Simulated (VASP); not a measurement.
## RbLaS2: equation of state with PBE

Crystal: RbLaS2.

```
CELL_PARAMETERS angstrom
2.14800 1.24015 7.64333
-2.14800 1.24015 7.64333
0.00000 -2.48030 7.64333
ATOMIC_POSITIONS crystal
La 0.50000 0.50000 0.50000
Rb 0.00000 0.00000 0.00000
S 0.76630 0.76630 0.76630
S 0.23370 0.23370 0.23370
```

```
Program                : VASP 6.6.1
Task                   : equation of state
Functional             : PBE
Potentials or basis    : VASP PAW PBE potentials, release 64 (La, Rb_sv, S)
Cutoff                 : 520 eV
k mesh                 : 7 × 7 × 7
Occupations            : fermi-dirac, width 0.05 eV
Spin                   : no spin polarisation
Further INCAR settings : ALGO = Normal; EDIFF = 1e-07; NBANDS = 24
```

* Equilibrium volume: 30.92 Å³/atom
* Bulk modulus at fixed shape and positions: 46 GPa
* Pressure derivative of the bulk modulus: 4.3

Energy against volume, from the lowest point:
```
volume (Å³/atom)  energy (meV/atom)
          28.708              25.60
          29.319              12.79
          29.930               4.55
          30.541               0.42
          31.152               0.00
          31.763               2.91
          32.373               8.83
```

All runs of the series together: 44 min on 1 thread of Intel(R) Xeon(R) 6975P-C (Granite Rapids) (shared host).

Caveat: the cell was scaled at fixed shape and fractional positions, which overstates the stiffness of a crystal with free parameters, most of all of layers and chains. Spin-orbit coupling is left out, which matters for the levels of La.
